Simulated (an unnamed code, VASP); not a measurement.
**BaO: VASP beside the unnamed code**

Aim: how closely do two programs agree when they are given the same cell, functional and k mesh? The cell is taken from a series of runs on this material, whose earlier steps may have relaxed, scaled, displaced or heated it; both programs get it as it stands.

Main program and level: unnamed code; plane waves, with VASP 6.6.1 beside it; single point at LDA, spin-orbit coupling.

**1. The structure**

Symmetry: Fm-3m, No. 225, cubic system. Conventional cell: a = 5.581 Å, b = 5.581 Å, c = 5.581 Å, α = 90.00°, β = 90.00°, γ = 90.00°. Ba has 6 O at 2.79 Å nearest. Nearest to O lie 6 Ba at 2.79 Å. Farther neighbours and most contacts between anions are not listed.

**2. The unnamed code: single point, LDA, spin-orbit coupling**

The unnamed code runs on its fully relativistic PAW (standard-fr) files.

A single point gives forces, pressure and levels at one fixed geometry, so differences don't come from the geometry; what else differs is listed under the comparison.

The input, input.yaml:

```yaml
crystal:
  lattice:
    - [0.0, 2.7903917095, 2.7903917095]
    - [2.7903917095, 0.0, 2.7903917095]
    - [2.7903917095, 2.7903917095, 0.0]
  atoms:
    - { symbol: Ba, position: [0.0, 0.0, 0.0] }
    - { symbol: O, position: [0.5, 0.5, 0.5] }
hamiltonian:
  xc: lda
  pseudopotentials: { kind: paw_fr }
magnetization:
  noncollinear: true
  spin_orbit: true
kpoints:
  mp_grid: { grid: [6, 6, 6] }
  band_path:
    path:
      - [0.0, 0.0, 0.0]
      - [0.16667, 0.0, 0.16667]
      - [0.33333, 0.0, 0.33333]
      - [0.5, 0.0, 0.5]
      - [0.5, 0.08333, 0.58333]
      - [0.5, 0.19444, 0.69444]
      - [0.5, 0.25, 0.75]
      - [0.45833, 0.29167, 0.75]
      - [0.40278, 0.34722, 0.75]
      - [0.375, 0.375, 0.75]
      - [0.20833, 0.20833, 0.41667]
      - [0.08333, 0.08333, 0.16667]
      - [0.0, 0.0, 0.0]
      - [0.22222, 0.22222, 0.22222]
      - [0.38889, 0.38889, 0.38889]
      - [0.51389, 0.47222, 0.51389]
      - [0.55556, 0.38889, 0.55556]
      - [0.61111, 0.27778, 0.61111]
      - [0.61111, 0.25, 0.63889]
      - [0.56944, 0.25, 0.68056]
      - [0.51389, 0.25, 0.73611]
      - [0.5, 0.27778, 0.72222]
      - [0.5, 0.38889, 0.61111]
      - [0.5, 0.47222, 0.52778]
      - [0.48611, 0.48611, 0.52778]
      - [0.43056, 0.43056, 0.63889]
      - [0.38889, 0.38889, 0.72222]
      - [0.59722, 0.19444, 0.59722]
      - [0.55556, 0.11111, 0.55556]
      - [0.5, 0.0, 0.5]
    npoints: 1
scf:
  occupations: { method: gaussian, width: 0.03 }
  n_extra_bands: 14
output:
  forces: true
  stress: true
  eigenvalues: true
```

The run is started by

```console
$ dft run input.yaml --threads 2 --pin off --max-ram 4608MiB --backend cpu --events-out ev --progress --plain --runs-dir out
```

Numbers of over 12 decimals in the logs are rounded to 6 here.

The program printed:

```text
scf.n_extra_bands = 14 over 16 filled bands (N_el = 16.0): the run solves 30 bands
Engine: dft, aarch64-unknown-linux-gnu
Pseudopotentials: kind: paw_fr
Pseudopotential: Ba, paw_fr, valence charge 10, recommended cutoff 420 eV (normal), Ba.paw#standard-fr
Pseudopotential: O, paw_fr, valence charge 6, recommended cutoff 420 eV (normal), O.paw#standard-fr
Functional definition: SPW92
  exchange = slater_x
  correlation = pw_c
non-collinear run that drives no moment, with spin-orbit: no starting moment large enough to seed its density (crystal.atoms[].spin), no starting occupations that ask for one, no magnetisation constraint and no magnetic field, so the semilocal B_xc is pinned to zero
Crystal: 2 atoms, lattice volume = 43.454 Å³
Basis set: ecut = 420 eV, 869 PW (Γ)
Bands: 30, of which v1, the nominal top of the filled ones, is band 16 counted from 1 (15 counted from 0)
Symmetry: 48 space group operations + 48 with time reversal
Magnetic group: BNS 225.117 (UNI 1619), of the structure as read, at distance tolerance 3.5e-5 Å
k-points: 16 of 216
Projection manifold: j_resolved (fully-relativistic pseudo-atomic orbitals)
Non-local potential: Ba, projectors of the file, l = 0: 3, l = 1: 4, l = 2: 4, l = 3: 4
Non-local potential: O, projectors of the file, l = 0: 2, l = 1: 4, l = 2: 2
PAW form: soft (Blöchl's): semilocal exchange-correlation on the pseudo side does not see the compensation charge
PAW frozen core: Ba, regenerated for the run's functional, and the local potential with it (the file was generated under x = pbe(κ = 0.804, μ = 0.219515), c = pbe(β = 0.066725))
PAW frozen core: O, regenerated for the run's functional, and the local potential with it (the file was generated under x = pbe(κ = 0.804, μ = 0.219515), c = pbe(β = 0.066725))
PAW one-centre angular grid: Ba, 194 points (default); XC on 64 Gauss nodes
PAW one-centre angular grid: O, 110 points (default); XC on 64 Gauss nodes
Initial density: superposition of atomic densities (chi_scale 0.1, normalization cell, long waves kept (reshape's long-wave potential 0.00 eV rms))
Initial wavefunctions: pseudopotential atomic-orbital guess
Functional: x = slater, c = lda
SCF iter   1: F=—  HF=-6342.988964 eV  |F-HF|=—  |Δ(HF+E_count)|=         —  Δρ=1.09e-1  dr2=4.71e0  dr2_m=0.00e0 (ungated)  ethr=3.10e-3  |M|=0.00e0 ∫|m|=0.00e0 μB  |m|>n=0.0e0 m-floor=0.0e0 τ_xc=0.0e0  β_m=0.30  ⟨swp⟩=9.4  Hψ=1610  notcnv=0  defer=46
preconditioner: auto → none  [insulator: Δε(μ)=0.644 eV  Ē_g=13.807 eV  σ=0.030 eV  W_gap=1.00  n_scr=14 (ndim 8)  ℏωp=21.1 eV  f_vac=0.000  D(μ)=0.00/eV (n_scr^D=0)  ε∞_Penn≈3.3]
SCF iter   2: F=—  HF=-6342.312490 eV  |F-HF|=—  |Δ(HF+E_count)|=   6.76e-1  Δρ=4.14e-2  dr2=1.00e0  dr2_m=0.00e0 (ungated)  ethr=3.10e-3  |M|=0.00e0 ∫|m|=0.00e0 μB  |m|>n=0.0e0 m-floor=0.0e0 τ_xc=0.0e0  β_m=0.26  ⟨swp⟩=3.6  Hψ=555  notcnv=0  defer=128
SCF iter   3: F=—  HF=-6342.129140 eV  |F-HF|=—  |Δ(HF+E_count)|=   1.83e-1  Δρ=1.49e-2  dr2=1.22e-1  dr2_m=0.00e0 (ungated)  ethr=3.10e-3  |M|=0.00e0 ∫|m|=0.00e0 μB  |m|>n=0.0e0 m-floor=0.0e0 τ_xc=0.0e0  β_m=0.59  ⟨swp⟩=2.4  Hψ=291  notcnv=0  defer=128
SCF iter   4: F=—  HF=-6342.135265 eV  |F-HF|=—  |Δ(HF+E_count)|=   6.12e-3  Δρ=6.66e-3  dr2=2.73e-2  dr2_m=0.00e0 (ungated)  ethr=7.59e-4  |M|=0.00e0 ∫|m|=0.00e0 μB  |m|>n=0.0e0 m-floor=0.0e0 τ_xc=0.0e0  β_m=0.55  ⟨swp⟩=2.8  Hψ=332  notcnv=0  defer=128
SCF iter   5: F=—  HF=-6342.129688 eV  |F-HF|=—  |Δ(HF+E_count)|=   5.58e-3  Δρ=1.18e-3  dr2=9.15e-4  dr2_m=0.00e0 (ungated)  ethr=1.71e-4  |M|=0.00e0 ∫|m|=0.00e0 μB  |m|>n=0.0e0 m-floor=0.0e0 τ_xc=0.0e0  β_m=0.78  ⟨swp⟩=2.1  Hψ=264  notcnv=0  defer=128
SCF iter   6: F=—  HF=-6342.129466 eV  |F-HF|=—  |Δ(HF+E_count)|=   2.21e-4  Δρ=2.83e-4  dr2=7.00e-5  dr2_m=0.00e0 (ungated)  ethr=5.72e-6  |M|=0.00e0 ∫|m|=0.00e0 μB  |m|>n=0.0e0 m-floor=0.0e0 τ_xc=0.0e0  β_m=0.78  ⟨swp⟩=2.1  Hψ=230  notcnv=0  defer=128
SCF iter   7: F=—  HF=-6342.129448 eV  |F-HF|=—  |Δ(HF+E_count)|=   1.85e-5  Δρ=1.00e-4  dr2=8.36e-6  dr2_m=0.00e0 (ungated)  ethr=4.37e-7  |M|=0.00e0 ∫|m|=0.00e0 μB  |m|>n=0.0e0 m-floor=0.0e0 τ_xc=0.0e0  β_m=0.89  ⟨swp⟩=1.3  Hψ=253  notcnv=0  defer=128
SCF iter   8: F=-6342.129446 eV  HF=-6342.129446 eV  |F-HF|=2.35e-8  |Δ(HF+E_count)|=   2.00e-6  Δρ=6.72e-6  dr2=3.10e-8  dr2_m=0.00e0 (ungated)  ethr=6.25e-10  |M|=0.00e0 ∫|m|=0.00e0 μB  |m|>n=0.0e0 m-floor=0.0e0 τ_xc=0.0e0  ⟨swp⟩=15.6  Hψ=1841  notcnv=0
SCF 1 converged in 8 iterations: F = -6342.129446 eV  dr2 = 3.10e-8
  greatest PAW one-centre occupation: 0.956 electrons in one spin orbital (limit 2), on the Ba atom at site 0 (counted from 0), in its partial waves of l = 0
NSCF: frozen V_eff on 30 k-points
SCF converged after 8 iterations
Magnetization: |M| = 0.0000 μB,  M = (+0.0000, +0.0000, +0.0000) μB
Absolute magnetization: 0.0000 μB (∫|m|)
  site 0: m = (+0.0000, +0.0000, +0.0000) μB, |m| = 0.0000 μB  (R = 1.15 Å)
  site 1: m = (+0.0000, +0.0000, +0.0000) μB, |m| = 0.0000 μB  (R = 1.15 Å)
Free energy (F): -6342.129446 eV
Harris-Foulkes:  -6342.129446 eV  (|F-HF|=2.35e-8)
Internal energy: -6342.129446 eV  (E = F + TS)
E sigma→0 (E₀):  -6342.129446 eV
Fermi energy:    8.896134 eV
--- Per-component energies (eV) ---
  E_band       = -24.493463
  E_kinetic    = 342.472594
  E_local      = -573.689709  (includes V_loc(G=0)·N_el)
  E_nonlocal   = 109.793968
  E_hartree    = 201.206296
  E_xc         = -240.608495
  E_vxc        = -230.605692  (∫ρ·V_xc dr)
  E_paw        = -5208.545572  (= ΣΔE_a)
  E_vpaw       = -74.877378  (= ΣTr[D̂ρ^β])
  E_aug_tail   = 0.002410  (compensation charges beyond the density's cutoff)
  E_ewald      = -973.141589
  E_core_change = 0.380652  (= ΣΔE_core)
  E_smearing   = -0.000000  (= −TS)
  E_closure    = 0.000000  (closes the sum)
  Σ components = -6342.129446   (vs F -6342.129446, Δ=0.00e0)
--- Forces (eV/Å), atoms counted from 1 ---
  atom   1  Ba     0.00000000    -0.00000000     0.00000000
  atom   2  O      0.00000000    -0.00000000     0.00000000
  max |Σ_I F_I| component: 2.45e-29 eV/Å
--- Stress (GPa, compression-positive) ---
       -5.735668      -0.000000       0.000000
        0.000000      -5.735668       0.000000
        0.000000      -0.000000      -5.735668
  P = ⅓ Tr σ = -5.7357 GPa (-57.357 kbar)
--- Band table (eV; the first three rows and the last of 16) ---
  k-point 0: bands = [... 12 lower, 7.5169, 7.5169, 7.5169, 7.5169, 11.1540, 11.1540, 12.5521, 12.5521, ... 10 higher]
  k-point 1: bands = [... 12 lower, 7.1710, 7.1710, 7.2183, 7.2183, 12.1047, 12.1047, 12.3972, 12.3972, ... 10 higher]
  k-point 2: bands = [... 12 lower, 6.6885, 6.6885, 6.7089, 6.7089, 12.3564, 12.3564, 14.1374, 14.1374, ... 10 higher]
  k-point 15: bands = [... 12 lower, 7.5841, 7.5841, 7.8177, 7.8177, 11.0731, 11.0731, 13.7803, 13.7803, ... 10 higher]
```

Elapsed: 9.1 s, on 2 threads of Arm Neoverse N1, shared host; peak memory 0.39 GiB.

The column dr2 measures how far the density is from self-consistency, as an energy; F and HF (Harris–Foulkes) agree once it is small.

**3. VASP: single point, LDA, spin-orbit coupling**

The same cell, functional (in two slightly different forms), mesh and smearing now go to VASP, with its own data sets and cutoff.

Lines of VASP's logs that name or quote its potential files are left out.

The input, INCAR:

```
SYSTEM = BaO
PREC = Accurate
ENCUT = 520
EDIFF = 1E-06
NELM = 100
ISMEAR = 0
SIGMA = 0.03
LREAL = .FALSE.
ALGO = Normal
GGA = PW92
LNONCOLLINEAR = .TRUE.
MAGMOM = 0 0 0 0 0 0
NBANDS = 28
GGA_COMPAT = .FALSE.
LASPH = .TRUE.
LSORBIT = .TRUE.
LORBIT = 11
LWAVE = .FALSE.
LCHARG = .FALSE.
KPAR = 2
ISIF = 2
```

The input, POSCAR:

```
BaO
1.0
    0.0000000000      2.7903917095      2.7903917095
    2.7903917095      0.0000000000      2.7903917095
    2.7903917095      2.7903917095      0.0000000000
Ba O
1 1
Direct
    0.0000000000      0.0000000000      0.0000000000
    0.5000000000      0.5000000000      0.5000000000
```

The input, KPOINTS:

```
Automatic mesh
0
Gamma
6 6 6
0 0 0
```

The projector-augmented-wave data sets are Ba_sv and O (LDA family, release 64).

The run is started by

```console
$ mpirun -np 2 vasp_ncl
```

The program printed:

```text
[banner, memory and clock lines left out]
running    2 mpi-ranks, on    1 nodes
 distrk:  each k-point on    1 cores,    2 groups
 distr:  one band on    1 cores,    1 groups

 POSCAR found type information on POSCAR BaO
 POSCAR found :  2 types and       2 ions
|                                                                             |
|               ----> ADVICE to this user running VASP <----                  |
|                                                                             |
|     You enforced a specific xc type in the INCAR file but a different       |
|     [... a line on the potential file left out ...]
|     I HOPE YOU KNOW WHAT YOU ARE DOING!                                     |
|                                                                             |

 LDA part: xc-table for (Slater(with rela. corr.)+PW92), standard interpolation
 POSCAR, INCAR and KPOINTS ok, starting setup
 FFT: planning ... GRIDC
 FFT: planning ... GRID_SOFT
 FFT: planning ... GRID
 WAVECAR not read
 entering main loop
       N       E                     dE             d eps       ncg     rms          rms(c)
DAV:   1     0.896145540406E+02    0.89615E+02   -0.76809E+03   896   0.106E+03
DAV:   2    -0.104053586693E+02   -0.10002E+03   -0.91369E+02  1256   0.225E+02
DAV:   3    -0.157228609911E+02   -0.53175E+01   -0.52653E+01  1156   0.509E+01
DAV:   4    -0.158596338479E+02   -0.13677E+00   -0.13668E+00  1176   0.665E+00
DAV:   5    -0.158606143523E+02   -0.98050E-03   -0.98041E-03  1080   0.549E-01    0.930E+00
DAV:   6    -0.136141493448E+02    0.22465E+01   -0.90986E+00   920   0.230E+01    0.641E+00
DAV:   7    -0.133456652791E+02    0.26848E+00   -0.98115E-01   980   0.740E+00    0.212E+00
DAV:   8    -0.132832458060E+02    0.62419E-01   -0.14909E-01   964   0.346E+00    0.609E-01
DAV:   9    -0.132838642027E+02   -0.61840E-03   -0.10263E-02  1140   0.690E-01    0.250E-01
DAV:  10    -0.132840332247E+02   -0.16902E-03   -0.15571E-03   924   0.379E-01    0.945E-02
DAV:  11    -0.132838610350E+02    0.17219E-03   -0.22494E-04   956   0.156E-01    0.295E-02
DAV:  12    -0.132838593192E+02    0.17158E-05   -0.39635E-05   964   0.512E-02    0.185E-02
DAV:  13    -0.132838566367E+02    0.26825E-05   -0.78015E-06   968   0.264E-02    0.451E-03
DAV:  14    -0.132838561287E+02    0.50801E-06   -0.90059E-07   776   0.105E-02
   1 F= -.13283856E+02 E0= -.13283856E+02  d E =-.340839E-19  mag=    -0.0000    -0.0000    -0.0000
```

Parts of OUTCAR (step 3):

```text
ion  position               nearest neighbor table
   1  0.000  0.000  0.000-   2 2.79   2 2.79   2 2.79   2 2.79   2 2.79   2 2.79
   2  0.500  0.500  0.500-   1 2.79   1 2.79   1 2.79   1 2.79   1 2.79   1 2.79

  LATTYP: Found a face centered cubic cell.
 ALAT       =     5.5807834190

 Subroutine GETGRP returns: Found 48 space group operations
 (whereof 48 operations were pure point group operations)

The static configuration has the point symmetry O_h .

 Found     16 irreducible k-points:

   k-points           NKPTS =     16   k-points in BZ     NKDIM =     16   number of bands    NBANDS=     28

   dimension x,y,z NGX =    30 NGY =   30 NGZ =   30
   dimension x,y,z NGXF=    60 NGYF=   60 NGZF=   60

   ENCUT  =  520.0 eV  38.22 Ry    6.18 a.u.   7.34  7.34  7.34*2*pi/ulx,y,z

   NELECT =      16.0000    total number of electrons

 k-points in reciprocal lattice and weights: Automatic mesh
   0.00000000  0.00000000  0.00000000       0.005
   0.16666667  0.00000000  0.00000000       0.037
   0.33333333  0.00000000  0.00000000       0.037
   0.50000000  0.00000000  0.00000000       0.019
   0.16666667  0.16666667  0.00000000       0.028
   0.33333333  0.16666667  0.00000000       0.111
   0.50000000  0.16666667  0.00000000       0.111
  -0.33333333  0.16666667  0.00000000       0.111
  -0.16666667  0.16666667  0.00000000       0.056
[...]
-0.33333333  0.33333333  0.16666667       0.111
  -0.33333333  0.50000000  0.16666667       0.056

 average (electrostatic) potential at core
       1 -35.4432       2 -72.1545

 E-fermi :   1.6198

 k-point     1 :       0.0000    0.0000    0.0000
  band No.  band energies     occupation
    ...
     12       1.0002      1.00000
     13       1.1107      1.00000
     14       1.1107      1.00000
     15       1.1107      1.00000
     16       1.1107      1.00000
     17       4.6153      0.00000
     18       4.6153      0.00000
     19       5.9625      0.00000
     20       5.9625      0.00000
     21       5.9625      0.00000
    ...

 k-point     2 :       0.1667    0.0000    0.0000
  band No.  band energies     occupation
    ...
     12       0.5095      1.00000
     13       0.7269      1.00000
     14       0.7269      1.00000
     15       0.7751      1.00000
     16       0.7751      1.00000
     17       5.6004      0.00000
     18       5.6004      0.00000
     19       5.9084      0.00000
     20       5.9084      0.00000
     21       6.4606      0.00000
    ...

 k-point     3 :       0.3333    0.0000    0.0000
  band No.  band energies     occupation
    ...
     12      -0.2848      1.00000
     13       0.1910      1.00000
     14       0.1910      1.00000
     15       0.2114      1.00000
     16       0.2114      1.00000
     17       5.8902      0.00000
     18       5.8902      0.00000
     19       7.6502      0.00000
     20       7.6502      0.00000
     21       7.7374      0.00000
    ...

  Total       -1.1171129     -1.1171129     -1.1171129      0.0000000      0.0000000      0.0000000
  in kB      -41.1890856    -41.1890856    -41.1890856      0.0000000      0.0000000      0.0000000
  external PRESSURE =     -41.1890856 kB  Pullay stress =       0.0000000 kB

  energy-cutoff  :      520.00
  volume of cell :       43.45
      direct lattice vectors                 reciprocal lattice vectors
     0.000000000  2.790391710  2.790391710    -0.179186312  0.179186312  0.179186312
     2.790391710  0.000000000  2.790391710     0.179186312 -0.179186312  0.179186312
     2.790391710  2.790391710  0.000000000     0.179186312  0.179186312 -0.179186312

 POSITION                                       TOTAL-FORCE (eV/Angst)
 -----------------------------------------------------------------------------------
      0.00000      0.00000      0.00000        -0.000000     -0.000000      0.000000
      2.79039      2.79039      2.79039         0.000000      0.000000     -0.000000
 -----------------------------------------------------------------------------------
    total drift:                                0.000000      0.000000      0.000000

  FREE ENERGIE OF THE ION-ELECTRON SYSTEM (eV)
  ---------------------------------------------------
  free  energy   TOTEN  =       -13.2838561287 eV

  energy  without entropy=      -13.2838561287  energy(sigma->0) =      -13.28385613

 Spin-Orbit-Coupling matrix elements
 Ion:    1  E_soc:     -0.4094697
 Ion:    2  E_soc:     -0.0005798

 total charge
# of ion       s       p       d       tot
------------------------------------------
    1        2.014   5.607   0.330   7.951
    2        1.548   3.350   0.000   4.897
--------------------------------------------------
tot          3.562   8.957   0.330  12.849

 magnetization (x)
# of ion       s       p       d       tot
------------------------------------------
    1        0.000   0.000   0.000   0.000
    2       -0.000   0.000   0.000   0.000
--------------------------------------------------
tot          0.000   0.000   0.000   0.000

 magnetization (y)
# of ion       s       p       d       tot
------------------------------------------
    1        0.000  -0.000   0.000  -0.000
    2        0.000   0.000   0.000   0.000
--------------------------------------------------
tot          0.000  -0.000   0.000   0.000

 magnetization (z)
# of ion       s       p       d       tot
------------------------------------------
    1        0.000   0.000   0.000   0.000
    2       -0.000   0.000   0.000   0.000
--------------------------------------------------
tot          0.000   0.000   0.000   0.000

[... 3 further parts left out ...]
```

The run ends at a pressure of -4.12 GPa.

**4. Side by side**

Known differences besides the potentials themselves: spin-orbit coupling enters by fully relativistic files in the unnamed code and inside the spheres in VASP; the cutoff is 420 eV in the unnamed code and 520 eV in VASP; VASP's log shows a relativistic correction to its local exchange, the unnamed code's none. Total energies have different zeros and are not compared.

Compared:

```csv
quantity,unnamed code,VASP,difference
pressure (GPa),-5.74,-4.12,-1.62
pressure without the unnamed code's Pulay correction (GPa),-6.12,-4.12,-2.00
gap on the k mesh (eV),1.933,1.841,+0.092
```

A gap on the mesh is an upper bound, since the band edges may lie between its points. The unnamed code's pressure holds a Pulay correction of 0.38 GPa; VASP's holds none.

**5. Further runs**

Further runs change the set-up of one program: the unnamed code's method, potentials or start, or VASP's data sets, cutoff or form of LDA. The table gives the unnamed code less VASP for each quantity, since a change that brings one quantity closer may part another.

```csv
run,pressure (GPa),gap on the k mesh (eV),pressure without the unnamed code's Pulay correction (GPa)
as above,-1.6,0.092,-2.0
"VASP with the data sets Ba_sv_GW and O_GW, a cutoff of 670 eV and GGA = CA, the Perdew-Zunger form of LDA",0.0058,0.017,-0.37
"VASP with the data sets Ba_sv and O_h, a cutoff of 1230 eV and GGA = CA, the Perdew-Zunger form of LDA",-1.6,0.094,-2.0
```

**6. What came out**

```
difference in pressure (single point, LDA, spin-orbit coupling)          : -1.6 GPa
difference in gap on the k mesh (single point, LDA, spin-orbit coupling) : 0.092 eV
```

**Reading.** The difference in pressure is -1.6 GPa (single point, LDA, spin-orbit coupling), beyond the 1 GPa picked in this series as the mark of a large difference. By the marks of this series, far apart in the single point, LDA, spin-orbit coupling pair: the difference in pressure, -1.6 GPa and the difference in gap on the k mesh, 0.092 eV. Single point, LDA, spin-orbit coupling, VASP with the data sets Ba_sv_GW and O_GW, a cutoff of 670 eV and GGA = CA, the Perdew-Zunger form of LDA: the difference in pressure goes from -1.6 to 0.0058 GPa; the difference in gap on the k mesh goes from 0.092 to 0.017 eV; the difference in pressure without the unnamed code's Pulay correction goes from -2.0 to -0.37 GPa. Such differences can come from data sets, numerical settings and the points named under the comparisons, not from the functional's error against experiment.

[Lines on the potential files, build, host, timing and source positions are cut from VASP's logs without a mark.]

[Logs are printed without paths, hosts, clocks, repeated set-up lines and the standing remarks that a program may print on its own settings, such as how far it seeks lower states.]

[Hosts, paths, dates, database ids (printed as entryN), source tags and the programs' standing remarks are cut or masked in the printed files.]
